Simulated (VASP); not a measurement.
## Sb (Antimony): structure and properties in VASP

How well does PBEsol reproduce what experiment finds for Sb (Antimony)? The cell is relaxed first, and properties follow on it. The steps: relaxing cell and atoms (PBEsol), density, ELF and potential (PBEsol), band structure (PBEsol), total and projected DOS (PBEsol), zone-centre phonons (PBEsol), volume scan with PBEsol and fit for PBEsol. Left out of this account: 1 further run (relaxation: it shows nothing beyond the runs told). The start is a cell from a database of measured crystal structures.

Method: PBEsol; plane waves and PAW (Sb), in VASP 6.6.1.

Experimental background.

“Effect of pressure on the Raman modes of antimony” (2006, arxiv:cond-mat/0608676) quotes from earlier work for Sb, A7 (Sb-I) (quoted from earlier work, 4 K): lattice constant a (a, hexagonal cell) 4.3007 Å.

For Sb, rhombohedral beta-phase (grey arsenic type) (bulk-thickness antimony), “Two-dimensional antimonene single crystals grown by van der Waals epitaxy” (2016, pmc:5116078) gives, by Raman spectroscopy, 532 nm excitation, Lorentz fit: Raman mode (Eg, in-plane) 110.7 cm⁻¹; Raman mode (A1g, out-of-plane) 149.2 cm⁻¹.

### 1. Starting point

Before any relaxation, the start is as follows. Symmetry: R-3m, No. 166, trigonal system. Conventional cell: a = 4.308 Å, b = 4.308 Å, c = 11.274 Å, α = 90.00°, β = 90.00°, γ = 120.00°. Sb has 3 Sb at 2.91 Å nearest.

### 2. Relaxing cell and atoms (PBEsol)

The start need not lie at this functional's minimum. ISIF = 3 frees volume, shape and positions, and EDIFFG sets the threshold on forces and stress at which the search stops. PBEsol restores the gradient expansion of exchange and is tuned for the cells of solids.

Contents of INCAR:

```
SYSTEM = Sb
PREC = Accurate
ENCUT = 400
EDIFF = 1E-06
NELM = 100
ISMEAR = 0
SIGMA = 0.05
LREAL = .FALSE.
ALGO = Normal
GGA = PS
NBANDS = 11
LORBIT = 11
LWAVE = .FALSE.
LCHARG = .FALSE.
KPAR = 2
IBRION = 2
NSW = 60
ISIF = 3
EDIFFG = -0.01
```

Contents of POSCAR:

```
Sb
1.0
    2.1542000000      1.2437279499      3.7580000000
   -2.1542000000      1.2437279499      3.7580000000
    0.0000000000     -2.4874558998      3.7580000000
Sb
2
Direct
    0.2334900000      0.2334900000      0.2334900000
    0.7665100000      0.7665100000      0.7665100000
```

Contents of KPOINTS:

```
Automatic mesh
0
Gamma
6 6 6
0 0 0
```

Potentials, in the order of the species: Sb (PBE family, release 64).

Launch:

```console
mpirun -np 2 vasp_std
```

The log of the run:

```text
[banner, memory and clock lines left out]
running    2 mpi-ranks, on    1 nodes
 distrk:  each k-point on    1 cores,    2 groups
 distr:  one band on    1 cores,    1 groups

 POSCAR found type information on POSCAR Sb
 POSCAR found :  1 types and       2 ions
|                                                                             |
|               ----> ADVICE to this user running VASP <----                  |
|                                                                             |
|     You enforced a specific xc type in the INCAR file but a different       |
|     [... a line on the potential file left out ...]
|     I HOPE YOU KNOW WHAT YOU ARE DOING!                                     |
|                                                                             |

 LDA part: xc-table for (Slater+PW92), standard interpolation
 POSCAR, INCAR and KPOINTS ok, starting setup
 FFT: planning ... GRIDC
 FFT: planning ... GRID_SOFT
 FFT: planning ... GRID
 WAVECAR not read
 entering main loop
       N       E                     dE             d eps       ncg     rms          rms(c)
DAV:   1     0.279589771866E+02    0.27959E+02   -0.31299E+03   704   0.578E+02
DAV:   2    -0.768751329552E+01   -0.35646E+02   -0.34831E+02   890   0.103E+02
DAV:   3    -0.913513852116E+01   -0.14476E+01   -0.14419E+01   861   0.229E+01
DAV:   4    -0.914585611645E+01   -0.10718E-01   -0.10716E-01   803   0.246E+00
DAV:   5    -0.914598694283E+01   -0.13083E-03   -0.13083E-03   805   0.289E-01    0.291E+00
DAV:   6    -0.913522735731E+01    0.10760E-01   -0.24138E-03   800   0.297E-01    0.174E+00
DAV:   7    -0.912881848759E+01    0.64089E-02   -0.59365E-03   776   0.460E-01    0.527E-02
DAV:   8    -0.912886357753E+01   -0.45090E-04   -0.14355E-04   791   0.854E-02    0.126E-02
DAV:   9    -0.912886909264E+01   -0.55151E-05   -0.71687E-06   794   0.181E-02    0.453E-03
DAV:  10    -0.912886864110E+01    0.45154E-06   -0.43883E-07   507   0.416E-03
   1 F= -.91288686E+01 E0= -.91284633E+01  d E =-.912887E+01
 curvature:   0.00 expect dE= 0.000E+00 dE for cont linesearch  0.000E+00
 trial: gam= 0.00000 g(F)=  0.381E-03 g(S)=  0.120E-02 ort = 0.000E+00 (trialstep = 0.100E+01)
 search vector abs. value=  0.158E-02
 bond charge predicted
       N       E                     dE             d eps       ncg     rms          rms(c)
DAV:   1    -0.912998698212E+01   -0.11179E-02   -0.32663E-02   740   0.906E-01    0.130E-01
DAV:   2    -0.912955393803E+01    0.43304E-03   -0.10029E-03   755   0.203E-01    0.798E-02
DAV:   3    -0.912926872551E+01    0.28521E-03   -0.59028E-04   725   0.110E-01    0.228E-02
DAV:   4    -0.912926839797E+01    0.32754E-06   -0.96560E-06   812   0.215E-02
   2 F= -.91292684E+01 E0= -.91288689E+01  d E =-.399757E-03
[... from here on, the cycles between the ionic steps are left out ...]
   3 F= -.91293898E+01 E0= -.91289890E+01  d E =-.521148E-03
   4 F= -.91295937E+01 E0= -.91291813E+01  d E =-.203958E-03
   5 F= -.91297918E+01 E0= -.91293296E+01  d E =-.402054E-03
   6 F= -.91297943E+01 E0= -.91293271E+01  d E =-.404546E-03
   7 F= -.91297912E+01 E0= -.91293158E+01  d E =-.401392E-03
   8 F= -.91297942E+01 E0= -.91293229E+01  d E =-.404391E-03
   9 F= -.91297942E+01 E0= -.91293252E+01  d E =-.404376E-03
 curvature:  -0.49 expect dE=-0.917E-05 dE for cont linesearch -0.210E-06
 ZBRENT: accuracy reached
 trial: gam= 0.14642 g(F)=  0.119E-04 g(S)=  0.690E-05 ort =-0.113E-04 (trialstep = 0.140E+01)
 search vector abs. value=  0.218E-04
 bond charge predicted
       N       E                     dE             d eps       ncg     rms          rms(c)
DAV:   1    -0.912980554677E+01   -0.11025E-04   -0.62285E-04   734   0.137E-01    0.670E-03
DAV:   2    -0.912980642921E+01   -0.88244E-06   -0.17830E-05   772   0.299E-02    0.192E-03
DAV:   3    -0.912980618641E+01    0.24280E-06   -0.32492E-07   412   0.414E-03
  10 F= -.91298062E+01 E0= -.91293323E+01  d E =-.120217E-04
 trial-energy change:   -0.000012  1 .order   -0.000013   -0.000024   -0.000003
 step:   1.5747(harm=  1.5747)  dis= 0.00114  next Energy=    -9.129808 (dE=-0.135E-04)
 reached required accuracy - stopping structural energy minimisation
```

It took 14 s on 2 MPI ranks of Intel Xeon 6975P-C (Granite Rapids), shared host; peak memory 0.31 GiB.

The logs omit lines about the potential files and the build; timing stands in the text.

OUTCAR, selected parts (step 2):

```text
ion  position               nearest neighbor table
   1  0.233  0.233  0.233-   2 2.91   2 2.91   2 2.91   2 3.35   2 3.35   2 3.35
   2  0.767  0.767  0.767-   1 2.91   1 2.91   1 2.91   1 3.35   1 3.35   1 3.35

  LATTYP: Found a trigonal (rhomboedric) cell.
 ALAT       =     4.5066618304
 COS(alpha) =     0.5430253624

 Subroutine GETGRP returns: Found 12 space group operations
 (whereof 12 operations were pure point group operations)

The static configuration has the point symmetry D_3d.

 Found     32 irreducible k-points:

   k-points           NKPTS =     32   k-points in BZ     NKDIM =     32   number of bands    NBANDS=     11

   dimension x,y,z NGX =    30 NGY =   30 NGZ =   30
   dimension x,y,z NGXF=    60 NGYF=   60 NGZF=   60

   ENCUT  =  400.0 eV  29.40 Ry    5.42 a.u.   7.35  7.35  7.35*2*pi/ulx,y,z

   NELECT =      10.0000    total number of electrons

 k-points in reciprocal lattice and weights: Automatic mesh
   0.00000000  0.00000000  0.00000000       0.005
   0.16666667 -0.00000000 -0.00000000       0.028
   0.33333333 -0.00000000 -0.00000000       0.028
   0.50000000 -0.00000000  0.00000000       0.014
   0.16666667  0.16666667 -0.00000000       0.028
   0.33333333  0.16666667  0.00000000       0.056
   0.50000000  0.16666667 -0.00000000       0.056
  -0.33333333  0.16666667  0.00000000       0.056
  -0.16666667  0.16666667  0.00000000       0.028
[...]
-0.33333333  0.50000000  0.33333333       0.028
   0.50000000  0.50000000  0.50000000       0.005

 average (electrostatic) potential at core
       1 -85.6928       2 -85.6928

 E-fermi :   7.1493

 k-point     1 :       0.0000    0.0000    0.0000
  band No.  band energies     occupation
      1      -5.5882      2.00000
      2       2.3162      2.00000
      3       5.1253      2.00000
      4       5.3141      2.00000
      5       5.3141      2.00000
      6       9.2502      0.00000
      7       9.8407      0.00000
      8       9.8407      0.00000
      9      12.1269      0.00000
     10      12.1269      0.00000
    ...

 k-point     2 :       0.1667   -0.0000   -0.0000
  band No.  band energies     occupation
      1      -5.2834      2.00000
      2       1.1281      2.00000
      3       5.1595      2.00000
      4       5.2632      2.00000
      5       5.7817      2.00000
      6       8.9093      0.00000
      7       9.1150      0.00000
      8       9.1446      0.00000
      9      11.6001      0.00000
     10      12.1596      0.00000
    ...

 k-point     3 :       0.3333   -0.0000   -0.0000
  band No.  band energies     occupation
      1      -4.3868      2.00000
      2      -0.9226      2.00000
      3       5.2219      2.00000
      4       5.2551      2.00000
      5       6.3036      2.00000
      6       7.7833      0.00000
      7       7.8960      0.00000
      8       8.0312      0.00000
      9      12.7628      0.00000
     10      13.5320      0.00000
    ...

  Total       -0.0169225     -0.0169225     -0.0051892      0.0000000      0.0000000      0.0000000
  in kB       -0.4486027     -0.4486027     -0.1375620      0.0000000      0.0000000      0.0000000
  external PRESSURE =      -0.3449225 kB  Pullay stress =       0.0000000 kB

  energy-cutoff  :      400.00
  volume of cell :       60.44
      direct lattice vectors                 reciprocal lattice vectors
     2.162448892  1.248490450  3.731039850     0.231219337  0.133494547  0.089340599
    -2.162448892  1.248490450  3.731039850    -0.231219337  0.133494547  0.089340599
     0.000000000 -2.496980900  3.731039850     0.000000000 -0.266989093  0.089340599

 POSITION                                       TOTAL-FORCE (eV/Angst)
 -----------------------------------------------------------------------------------
      0.00000      0.00000      2.62069         0.000000      0.000000      0.001065
      0.00000      0.00000      8.57243        -0.000000     -0.000000     -0.001065
 -----------------------------------------------------------------------------------
    total drift:                               -0.000000      0.000000      0.000000

  FREE ENERGIE OF THE ION-ELECTRON SYSTEM (eV)
  ---------------------------------------------------
  free  energy   TOTEN  =        -9.1298061864 eV

  energy  without entropy=       -9.1288584007  energy(sigma->0) =       -9.12933229

 reached required accuracy - stopping structural energy minimisation

 total charge
# of ion       s       p       d       tot
------------------------------------------
    1        1.218   1.143   0.035   2.395
    2        1.218   1.143   0.035   2.395
--------------------------------------------------
tot          2.435   2.285   0.070   4.791

[... 3 further parts left out ...]
```

The k-mesh is coarse for a metal. The PAW data sets were made with PBE, which is usual practice but a small mismatch for other functionals. The run keeps the 12 symmetry operations of its start, so it cannot find a distortion of lower symmetry.

Step by step:

| step | energy less that of the first step (eV) | largest force (eV/Å) | pressure (GPa) | volume (Å³) |
| --- | --- | --- | --- | --- |
| 1 | 0.0000 | 0.0628 | 0.29 | 60.41 |
| 2 | -0.0004 | 0.0052 | -0.28 | 60.89 |
| 3 | -0.0005 | 0.0169 | -0.10 | 60.73 |
| 4 | -0.0007 | 0.0146 | -0.07 | 60.65 |
| 5 | -0.0009 | 0.0114 | -0.01 | 60.46 |
| 6 | -0.0009 | 0.0110 | -0.03 | 60.44 |
| 7 | -0.0009 | 0.0111 | 0.00 | 60.41 |
| 8 | -0.0009 | 0.0111 | 0.02 | 60.43 |
| 9 | -0.0009 | 0.0111 | 0.01 | 60.44 |
| 10 | -0.0009 | 0.0011 | -0.03 | 60.44 |

| conventional cell, symmetrised | before | after | change |
| --- | --- | --- | --- |
| a (Å) | 4.308 | 4.325 | +0.4 % |
| b (Å) | 4.308 | 4.325 | +0.4 % |
| c (Å) | 11.274 | 11.193 | -0.7 % |
| volume (Å³/atom) | 30.21 | 30.22 | +0.0 % |

The relaxed structure:

```cif
data_structure
_symmetry_space_group_name_H-M 'P 1'
_symmetry_Int_Tables_number 1
_cell_length_a 4.4895
_cell_length_b 4.4895
_cell_length_c 4.4895
_cell_angle_alpha 57.589
_cell_angle_beta 57.589
_cell_angle_gamma 57.589
_cell_volume 60.44
loop_
_atom_site_label
_atom_site_type_symbol
_atom_site_fract_x
_atom_site_fract_y
_atom_site_fract_z
_atom_site_occupancy
Sb1 Sb 0.23413 0.23413 0.23413 1
Sb2 Sb 0.76587 0.76587 0.76587 1
```

Numbers from this step:

```yaml
electrons: 10
bands: 11
irreducible_k_points: 32
symmetry_operations: 12
free_energy_toten: -9.130 eV
energy_at_zero_smearing: -9.129 eV
fermi_energy: 7.149 eV
pressure: -0.03449 GPa
metallic: yes
scf_cycles_over_all_ionic_steps: 40
```

It ends with a largest force of 0.001 eV/Å and a pressure of -0.03 GPa. The volume lies +0.0 % from that of the database's start.

(Continued in part 2 of 4.)

[Lines on the potential files, build, host, timing and source positions are cut from VASP's logs without a mark.]

[Logs are printed without paths, hosts, clocks, repeated set-up lines and the standing remarks that a program may print on its own settings, such as how far it seeks lower states.]

[Hosts, paths, dates, database ids (printed as entryN), source tags and the programs' standing remarks are cut or masked in the printed files.]

[A measured line is paired with the nearest computed mode of its activity, which favours agreement.]

[In band tables of VASP the shares of atoms and orbitals are scaled to a sum of 1 inside the atoms' spheres.]
